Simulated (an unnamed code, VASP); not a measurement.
**Cross-check of Li5SbO5 (Li5SbO5 (C2/m)) between VASP and the unnamed code**

Aim: how closely do two programs agree when they are given the same cell, functional and k mesh? The cell is taken from a series of runs on this material, whose earlier steps may have relaxed, scaled, displaced or heated it; both programs get it as it stands.

Program: the unnamed code. Level of theory: plane waves, with VASP 6.6.1 beside it; single point at PBEsol. Results are calculated unless marked as measured.

**1. Set-up**

The structure is monoclinic, space group C2/m (No. 12). Conventional cell: a = 9.673 Å, b = 4.029 Å, c = 5.800 Å, α = 90.00°, β = 108.95°, γ = 90.00°. Nearest to Li lie 5 O at 1.94 to 2.35 Å. Li has 4 O at 1.95 to 2.12 Å nearest. Nearest to Li lie 5 O at 2.00 to 2.22 Å. Sb has 6 O at 1.98 to 2.01 Å nearest. Nearest to O lie 5 Li at 1.94 to 2.05 Å and 1 Sb at 1.98 Å. O has 2 Sb at 2.01 Å and 4 Li at 2.22 to 2.35 Å nearest. Farther neighbours and most contacts between anions are not listed.

Coordinates:

```
Li Sb O
1.0
     4.83626   -2.01429   -0.00213
     4.83626    2.01429   -0.00213
    -1.88093    0.00000    5.48683
Li Sb O
5 1 5
Cartesian
  1.5529 0.0000 3.6041
  -0.9405 0.0000 2.7434
  5.0423 0.0000 4.7159
  2.7493 0.0000 0.7667
  6.2387 0.0000 1.8784
  0.0000 0.0000 0.0000
  -0.1504 0.0000 4.5302
  4.8363 0.0000 -0.0021
  6.8633 0.0000 3.7355
  0.9282 0.0000 1.7471
  7.9420 0.0000 0.9524
```

**2. VASP: single point, PBEsol**

With cell and atoms fixed, the geometry can't cause a difference; cores, projectors, grids and the points listed under the comparison can.

Lines of VASP's logs that name or quote its potential files are left out.

Contents of INCAR:

```
SYSTEM = Li5SbO5
PREC = Accurate
ENCUT = 650
EDIFF = 1E-06
NELM = 100
ISMEAR = -1
SIGMA = 0.01
LREAL = .FALSE.
ALGO = Normal
GGA = PS
NBANDS = 36
LORBIT = 11
LWAVE = .FALSE.
LCHARG = .FALSE.
KPAR = 8
ISIF = 2
```

Contents of POSCAR:

```
Li5SbO5
1.0
    4.8362605074     -2.0142881447     -0.0021349973
    4.8362605074      2.0142881447     -0.0021349973
   -1.8809254763      0.0000000000      5.4868251667
Li Sb O
5 1 5
Direct
    0.2883233276      0.2883233276      0.6570925799
    0.0000000000      0.0000000000      0.5000000000
    0.6885477013      0.6885477013      0.8600278146
    0.3114522987      0.3114522987      0.1399721854
    0.7116766724      0.7116766724      0.3429074201
    0.0000000000      0.0000000000      0.0000000000
    0.1450267849      0.1450267849      0.8257621711
    0.5000000000      0.5000000000      0.0000000000
    0.8420894325      0.8420894325      0.6814615106
    0.1579105675      0.1579105675      0.3185384894
    0.8549732151      0.8549732151      0.1742378289
```

Contents of KPOINTS:

```
Automatic mesh
0
Gamma
8 8 5
0 0 0
```

PAW data sets: Li_sv, Sb and O (PBE family, release 64).

Launch:

```
$ mpirun -np 8 vasp_std
```

Numbers of over 12 decimals in the logs are rounded to 6 here.

Log:

```text
[banner, memory and clock lines left out]
running    8 mpi-ranks, on    1 nodes
 distrk:  each k-point on    1 cores,    8 groups
 distr:  one band on    1 cores,    1 groups

 POSCAR found type information on POSCAR LiSbO
 POSCAR found :  3 types and      11 ions
|                                                                             |
|           W    W    AA    RRRRR   N    N  II  N    N   GGGG   !!!           |
|           W    W   A  A   R    R  NN   N  II  NN   N  G    G  !!!           |
|           W    W  A    A  R    R  N N  N  II  N N  N  G       !!!           |
|           W WW W  AAAAAA  RRRRR   N  N N  II  N  N N  G  GGG   !            |
|           WW  WW  A    A  R   R   N   NN  II  N   NN  G    G                |
|           W    W  A    A  R    R  N    N  II  N    N   GGGG   !!!           |
|                                                                             |
|     For optimal performance we recommend to set                             |
|       NCORE = 2 up to number-of-cores-per-socket                            |
|     NCORE specifies how many cores store one orbital (NPAR=cpu/NCORE).      |
|     This setting can greatly improve the performance of VASP for DFT.       |
|     The default, NCORE=1 might be grossly inefficient on modern             |
|     multi-core architectures or massively parallel machines. Do your        |
|     Unfortunately you need to use the default for GW and RPA                |
|     calculations (for HF NCORE is supported but not extensively tested      |
|     yet).                                                                   |
|                                                                             |

|                                                                             |
|               ----> ADVICE to this user running VASP <----                  |
|                                                                             |
|     You enforced a specific xc type in the INCAR file but a different       |
|     [... a line on the potential file left out ...]
|     I HOPE YOU KNOW WHAT YOU ARE DOING!                                     |
|                                                                             |

 LDA part: xc-table for (Slater+PW92), standard interpolation
 POSCAR, INCAR and KPOINTS ok, starting setup
 FFT: planning ... GRIDC
 FFT: planning ... GRID_SOFT
 FFT: planning ... GRID
 WAVECAR not read
 entering main loop
       N       E                     dE             d eps       ncg     rms          rms(c)
DAV:   1     0.462552245570E+03    0.46255E+03   -0.26523E+04  6704   0.171E+03
DAV:   2    -0.210644839341E+02   -0.48362E+03   -0.45642E+03  8156   0.424E+02
DAV:   3    -0.658793148940E+02   -0.44815E+02   -0.44531E+02  9600   0.114E+02
DAV:   4    -0.701745046220E+02   -0.42952E+01   -0.42691E+01 11688   0.303E+01
DAV:   5    -0.704888962457E+02   -0.31439E+00   -0.31434E+00  9608   0.620E+00    0.179E+01
DAV:   6    -0.619297527200E+02    0.85591E+01   -0.25136E+01  8084   0.263E+01    0.897E+00
DAV:   7    -0.618467914243E+02    0.82961E-01   -0.26653E+00  9720   0.687E+00    0.335E+00
DAV:   8    -0.617322374655E+02    0.11455E+00   -0.30601E-01  8860   0.320E+00    0.136E+00
DAV:   9    -0.617077405961E+02    0.24497E-01   -0.55372E-02  9428   0.179E+00    0.273E-01
DAV:  10    -0.617099842293E+02   -0.22436E-02   -0.10701E-02  8484   0.595E-01    0.214E-01
DAV:  11    -0.617121938714E+02   -0.22096E-02   -0.40556E-03  7424   0.343E-01    0.890E-02
DAV:  12    -0.617125260850E+02   -0.33221E-03   -0.69356E-04  8480   0.178E-01    0.328E-02
DAV:  13    -0.617126598258E+02   -0.13374E-03   -0.21800E-04  7356   0.759E-02    0.174E-02
DAV:  14    -0.617126634498E+02   -0.36240E-05   -0.21272E-05  9408   0.262E-02    0.970E-03
DAV:  15    -0.617126654702E+02   -0.20204E-05   -0.26617E-06  7104   0.917E-03    0.397E-03
DAV:  16    -0.617126661425E+02   -0.67223E-06   -0.10590E-06  5944   0.558E-03
   1 F= -.61712666E+02 E0= -.61712666E+02  d E =-.620836E-13
```

OUTCAR, selected parts (step 2):

```text
ion  position               nearest neighbor table
   1  0.288  0.288  0.657-   7 1.94  10 1.96   9 2.07   9 2.07   6 3.09   6 3.09
   2  0.000  0.000  0.500-   7 1.95  11 1.95  10 2.12   9 2.12   6 2.90   6 2.90
   3  0.689  0.689  0.860-  11 2.00   7 2.05   7 2.05   9 2.07   8 2.22   6 2.85   6 3.00   6 3.00

  LATTYP: Found a base centered monoclinic cell.
 ALAT       =     9.6725219573
 B/A-ratio  =     0.4164969909
 C/A-ratio  =     0.5996646932
 COS(beta)  =    -0.3246999733

 Subroutine GETGRP returns: Found  4 space group operations
 (whereof  4 operations were pure point group operations)

The static configuration has the point symmetry C_2h.

 Found     93 irreducible k-points:

   k-points           NKPTS =     93   k-points in BZ     NKDIM =     93   number of bands    NBANDS=     36

   dimension x,y,z NGX =    48 NGY =   48 NGZ =   48
   dimension x,y,z NGXF=    96 NGYF=   96 NGZF=   96

   ENCUT  =  650.0 eV  47.77 Ry    6.91 a.u.  10.89 10.89 12.06*2*pi/ulx,y,z

   NELECT =      50.0000    total number of electrons

 k-points in reciprocal lattice and weights: Automatic mesh
   0.00000000  0.00000000  0.00000000       0.003
   0.12500000  0.00000000 -0.00000000       0.013
   0.25000000  0.00000000 -0.00000000       0.013
   0.37500000  0.00000000 -0.00000000       0.013
   0.50000000  0.00000000 -0.00000000       0.006
   0.12500000  0.12500000 -0.00000000       0.006
   0.25000000  0.12500000 -0.00000000       0.013
   0.37500000  0.12500000 -0.00000000       0.013
   0.50000000  0.12500000 -0.00000000       0.013
[...]
-0.12500000 -0.25000000  0.40000000       0.013
  -0.12500000 -0.12500000  0.40000000       0.006

 average (electrostatic) potential at core
       1 -58.5940       2 -58.9419       3 -58.7171       4 -58.7171       5 -58.5940
       6 -88.8746       7 -70.2166       8 -70.7768       9 -70.0823      10 -70.0823
      11 -70.2166

 E-fermi :   3.0168

 k-point     1 :       0.0000    0.0000    0.0000
  band No.  band energies     occupation
    ...
     21       1.6540      2.00000
     22       2.0299      2.00000
     23       2.0542      2.00000
     24       2.1275      2.00000
     25       2.4895      2.00000
     26       5.8773      0.00000
     27       8.2236      0.00000
     28      10.8339      0.00000
     29      11.6884      0.00000
     30      12.6676      0.00000
    ...

 k-point     2 :       0.1250    0.0000   -0.0000
  band No.  band energies     occupation
    ...
     21       1.7540      2.00000
     22       1.8621      2.00000
     23       2.0057      2.00000
     24       2.1106      2.00000
     25       2.5159      2.00000
     26       6.1971      0.00000
     27       8.1857      0.00000
     28      10.7012      0.00000
     29      11.4589      0.00000
     30      12.1082      0.00000
    ...

 k-point     3 :       0.2500    0.0000   -0.0000
  band No.  band energies     occupation
    ...
     21       1.8081      2.00000
     22       1.9211      2.00000
     23       2.1039      2.00000
     24       2.1794      2.00000
     25       2.5643      2.00000
     26       6.9834      0.00000
     27       8.0150      0.00000
     28      10.4562      0.00000
     29      10.9069      0.00000
     30      11.9747      0.00000
    ...

  Total        0.0426450     -0.1885114      0.0793204      0.0000000      0.0000000      0.0226972
  in kB        0.6392377     -2.8257360      1.1889918      0.0000000      0.0000000      0.3402257
  external PRESSURE =      -0.3325022 kB  Pullay stress =       0.0000000 kB

  energy-cutoff  :      650.00
  volume of cell :      106.88
      direct lattice vectors                 reciprocal lattice vectors
     4.836260507 -2.014288145 -0.002134997     0.103401311 -0.248226651  0.035446757
     4.836260507  2.014288145 -0.002134997     0.103401311  0.248226651  0.035446757
    -1.880925476  0.000000000  5.486825167     0.000080470  0.000000000  0.182282345

 POSITION                                       TOTAL-FORCE (eV/Angst)
 -----------------------------------------------------------------------------------
      1.55287      0.00000      3.60412         0.012419      0.000000     -0.000493
     -0.94046      0.00000      2.74341         0.000000     -0.000000     -0.000000
      5.04234      0.00000      4.71588        -0.010682      0.000000     -0.010800
      2.74925      0.00000      0.76667         0.010682      0.000000      0.010800
      6.23872      0.00000      1.87843        -0.012419      0.000000      0.000493
      0.00000      0.00000      0.00000         0.000000      0.000000     -0.000000
     -0.15042      0.00000      4.53019         0.048199      0.000000     -0.017458
      4.83626      0.00000     -0.00213         0.000000      0.000000     -0.000000
      6.86335      0.00000      3.73546        -0.024896      0.000000     -0.049475
      0.92825      0.00000      1.74709         0.024896      0.000000      0.049475
      7.94202      0.00000      0.95236        -0.048199      0.000000      0.017458
 -----------------------------------------------------------------------------------
    total drift:                                0.000000      0.000000      0.000000

  FREE ENERGIE OF THE ION-ELECTRON SYSTEM (eV)
  ---------------------------------------------------
  free  energy   TOTEN  =       -61.7126661425 eV

  energy  without entropy=      -61.7126661425  energy(sigma->0) =      -61.71266614

 total charge
# of ion       s       p       d       tot
------------------------------------------
    1        2.023   0.067   0.000   2.090
    2        2.026   0.068   0.000   2.094
    3        2.025   0.071   0.000   2.096
    4        2.025   0.071   0.000   2.096
    5        2.023   0.067   0.000   2.090
    6        0.929   1.080   0.305   2.314
    7        1.548   3.502   0.000   5.050
    8        1.552   3.510   0.000   5.062
    9        1.548   3.480   0.000   5.028
   10        1.548   3.480   0.000   5.028
   11        1.548   3.502   0.000   5.050
--------------------------------------------------
tot         18.796  18.898   0.305  38.000

[... 3 further parts left out ...]
```

The run ends at a pressure of -0.03 GPa, with forces up to 0.055 eV/Å.

**3. The unnamed code: single point, PBEsol**

The unnamed code runs on its default PAW (the set named soft_2) files.

The same cell, functional, mesh and smearing now go to the unnamed code.

Contents of input.yaml:

```yaml
crystal:
  lattice:
    - [4.8362605074, -2.0142881447, -0.0021349973]
    - [4.8362605074, 2.0142881447, -0.0021349973]
    - [-1.8809254763, 0.0, 5.4868251667]
  atoms:
    - { symbol: Li, position: [0.2883233276, 0.2883233276, 0.6570925799] }
    - { symbol: Li, position: [0.0, 0.0, 0.5] }
    - { symbol: Li, position: [0.6885477013, 0.6885477013, 0.8600278146] }
    - { symbol: Li, position: [0.3114522987, 0.3114522987, 0.1399721854] }
    - { symbol: Li, position: [0.7116766724, 0.7116766724, 0.3429074201] }
    - { symbol: Sb, position: [0.0, 0.0, 0.0] }
    - { symbol: O, position: [0.1450267849, 0.1450267849, 0.8257621711] }
    - { symbol: O, position: [0.5, 0.5, 0.0] }
    - { symbol: O, position: [0.8420894325, 0.8420894325, 0.6814615106] }
    - { symbol: O, position: [0.1579105675, 0.1579105675, 0.3185384894] }
    - { symbol: O, position: [0.8549732151, 0.8549732151, 0.1742378289] }
basis:
  ecutwfc: 420
  xc_grid: 2
hamiltonian:
  xc: pbesol
kpoints:
  mp_grid: { grid: [8, 8, 5] }
scf:
  occupations: { method: fermi_dirac, width: 0.01 }
  max_iter: 80
```

Launch:

```
$ dft run input.yaml --threads 4 --pin off --max-ram 7536MiB --backend cpu --events-out ev --progress --plain --runs-dir out
```

Log:

```text
Engine: dft, aarch64-unknown-linux-gnu
Pseudopotentials: kind: paw
Pseudopotential: Li, paw, valence charge 3, recommended cutoff 420 eV (normal), Li.paw
Pseudopotential: Sb, paw, valence charge 15, recommended cutoff 420 eV (normal), Sb.paw
Pseudopotential: O, paw, valence charge 6, recommended cutoff 420 eV (normal), O.paw
Functional definition: PBEsol
  exchange = pbesol_x
  correlation = pbesol_c
Crystal: 11 atoms, lattice volume = 106.885 Å³
Basis set: ecut = 420 eV, 2093 PW (Γ), exchange–correlation on 72×72×80 points (8 copies of the dense FFT grid, shifted against one another)
Bands: 41, of which v1, the nominal top of the filled ones, is band 30 counted from 1 (29 counted from 0)
Symmetry: 4 space group operations
Space group: C2/m (ITA 12), of the structure as read, at distance tolerance 4.7e-5 Å
k-points: 93 of 320
Non-local potential: Li, projectors of the file, l = 0: 3, l = 1: 2, l = 2: 1
Non-local potential: Sb, projectors of the file, l = 0: 2, l = 1: 2, l = 2: 2, l = 3: 2
Non-local potential: O, projectors of the file, l = 0: 2, l = 1: 2, l = 2: 1
PAW form: soft (Blöchl's): semilocal exchange-correlation on the pseudo side does not see the compensation charge
PAW frozen core: Sb, regenerated for the run's functional, and the local potential with it (the file was generated under x = pbe(κ = 0.804, μ = 0.219515), c = pbe(β = 0.066725))
PAW frozen core: O, regenerated for the run's functional, and the local potential with it (the file was generated under x = pbe(κ = 0.804, μ = 0.219515), c = pbe(β = 0.066725))
PAW one-centre angular grid: Li, 110 points (default); XC on 64 Gauss nodes
PAW one-centre angular grid: Sb, 590 points (default); XC on 64 Gauss nodes
PAW one-centre angular grid: O, 110 points (default); XC on 64 Gauss nodes
Initial density: superposition of atomic densities (neutral atoms: chi_scale 0, normalization atom), corrected by the library's trained network
Initial wavefunctions: pseudopotential atomic-orbital guess
Functional: x = pbesol(κ = 0.804, μ = 0.123457), c = pbesol(β = 0.046)
SCF iter   1: F=—  HF=-10235.663820 eV  |F-HF|=—  |Δ(HF+E_count)|=         —  Δρ=1.30e-2  dr2=1.41e-1  ethr=1.77e-3  ⟨swp⟩=7.5  Hψ=18864  notcnv=0  defer=39
preconditioner: auto → Resta (q_TF=auto, 2.478 Å⁻¹)  ε∞=3.3  [insulator: Δε(μ)=3.034 eV  Ē_g=14.962 eV  σ=0.010 eV  W_gap=1.00  n_scr=24 (ndim 8)  ℏωp=22.7 eV  f_vac=0.089  D(μ)=0.00/eV (n_scr^D=0)  ε∞_Penn≈3.3]
SCF iter   2: F=—  HF=-10235.621420 eV  |F-HF|=—  |Δ(HF+E_count)|=   4.24e-2  Δρ=2.32e-3  dr2=2.26e-3  ethr=2.35e-4  ⟨swp⟩=2.0  Hψ=6194  notcnv=0  defer=520
SCF iter   3: F=—  HF=-10235.620605 eV  |F-HF|=—  |Δ(HF+E_count)|=   8.15e-4  Δρ=9.40e-4  dr2=4.99e-4  ethr=3.77e-6  ⟨swp⟩=2.1  Hψ=6526  notcnv=0  defer=334
automatic band count: iteration 3 solves 39 bands in place of 41: the levels show a gap, and the empty bands left out lie too high to hold charge; the band table lists the bands solved (type scf.n_extra_bands for more)
SCF iter   4: F=—  HF=-10235.620583 eV  |F-HF|=—  |Δ(HF+E_count)|=   2.22e-5  Δρ=5.09e-4  dr2=2.19e-4  ethr=8.31e-7  ⟨swp⟩=2.0  Hψ=6574  notcnv=0  defer=334
SCF iter   5: F=—  HF=-10235.620551 eV  |F-HF|=—  |Δ(HF+E_count)|=   3.20e-5  Δρ=1.16e-4  dr2=1.22e-5  ethr=3.65e-7  ⟨swp⟩=2.0  Hψ=4602  notcnv=0  defer=334
SCF iter   6: F=—  HF=-10235.620598 eV  |F-HF|=—  |Δ(HF+E_count)|=   4.77e-5  Δρ=3.02e-5  dr2=8.93e-7  ethr=2.03e-8  ⟨swp⟩=2.0  Hψ=4555  notcnv=0  defer=334
SCF iter   7: F=—  HF=-10235.620599 eV  |F-HF|=—  |Δ(HF+E_count)|=   4.04e-7  Δρ=2.14e-5  dr2=4.23e-7  ethr=1.78e-10  ⟨swp⟩=3.0  Hψ=8566  notcnv=0
SCF iter   8: F=-10235.620599 eV  HF=-10235.620599 eV  |F-HF|=1.66e-8  |Δ(HF+E_count)|=   1.05e-8  Δρ=3.18e-6  dr2=1.47e-8  ethr=1.78e-10  ⟨swp⟩=1.0  Hψ=8526  notcnv=0
SCF 1 converged in 8 iterations: F = -10235.620599 eV  dr2 = 1.47e-8
  greatest PAW one-centre occupation: 1.000 electrons in one spin orbital (limit 2), on the Li atom at site 3 (counted from 0), in its partial waves of l = 0
SCF converged after 8 iterations
Free energy (F): -10235.620599 eV
Harris-Foulkes:  -10235.620599 eV  (|F-HF|=1.66e-8)
Internal energy: -10235.620599 eV  (E = F + TS)
E sigma→0 (E₀):  -10235.620599 eV
Fermi energy:    6.579445 eV
--- Per-component energies (eV) ---
  E_band       = -634.627340
  E_kinetic    = 1204.000729
  E_local      = -4519.558803  (includes V_loc(G=0)·N_el)
  E_nonlocal   = 450.277519
  E_hartree    = 1809.585467
  E_xc         = -560.089778
  E_vxc        = -640.342898  (∫ρ·V_xc dr)
  E_paw        = -5369.884269  (= ΣΔE_a)
  E_vpaw       = -748.188772  (= ΣTr[D̂ρ^β])
  E_aug_tail   = 0.012292  (compensation charges beyond the density's cutoff)
  E_ewald      = -3250.472051
  E_core_change = 0.508297  (= ΣΔE_core)
  E_smearing   = -0.000000  (= −TS)
  E_closure    = 0.000000  (closes the sum)
  Σ components = -10235.620599   (vs F -10235.620599, Δ=0.00e0)
```

It took 14 s on 4 threads of Arm Neoverse N1, shared host; peak memory 0.59 GiB.

**4. Side by side**

Known differences besides the potentials themselves: the data sets hold 60 valence electrons in the unnamed code (default PAW (the set named soft_2) files) and 50 in VASP; the cutoff is 420 eV in the unnamed code and 650 eV in VASP; the unnamed code makes its cores anew for this functional, VASP keeps those of its PBE data sets; VASP leaves aspherical gradient terms in its spheres out (LASPH is not set), the unnamed code keeps them. Total energies have different zeros and are not compared.

Compared:

| quantity | unnamed code | VASP | difference |
| --- | --- | --- | --- |
| gap on the k mesh (eV) | 3.134 | 3.105 | +0.030 |

A gap on the mesh is an upper bound, since the band edges may lie between its points.

**5. Further runs**

Further runs change the set-up of one program: the unnamed code's method, potentials or start, or VASP's data sets, cutoff or form of LDA. The table gives the unnamed code less VASP for each quantity, since a change that brings one quantity closer may part another.

| run | gap on the k mesh (eV) |
| --- | --- |
| as above | 0.030 |
| VASP with the data sets Li_sv_GW, Sb_d_GW and O_GW and a cutoff of 700 eV | 0.019 |
| VASP with the data sets Li_sv, Sb and O_h and a cutoff of 1230 eV | 0.019 |

**6. Results**

```json
{"difference in gap on the k mesh (single point, PBEsol)": "0.030 eV"}
```

**Reading.** The difference in gap on the k mesh is 0.030 eV (single point, PBEsol), within the 0.08 eV picked in this series as the mark of a large difference. Single point, PBEsol, VASP with the data sets Li_sv_GW, Sb_d_GW and O_GW and a cutoff of 700 eV: the difference in gap on the k mesh goes from 0.030 to 0.019 eV. Single point, PBEsol, VASP with the data sets Li_sv, Sb and O_h and a cutoff of 1230 eV: the difference in gap on the k mesh goes from 0.030 to 0.019 eV. How closely two codes agree says nothing of how well the functional describes the real material.

[Lines on the potential files, build, host, timing and source positions are cut from VASP's logs without a mark.]

[Logs are printed without paths, hosts, clocks, repeated set-up lines and the standing remarks that a program may print on its own settings, such as how far it seeks lower states.]

[Hosts, paths, dates, database ids (printed as entryN), source tags and the programs' standing remarks are cut or masked in the printed files.]
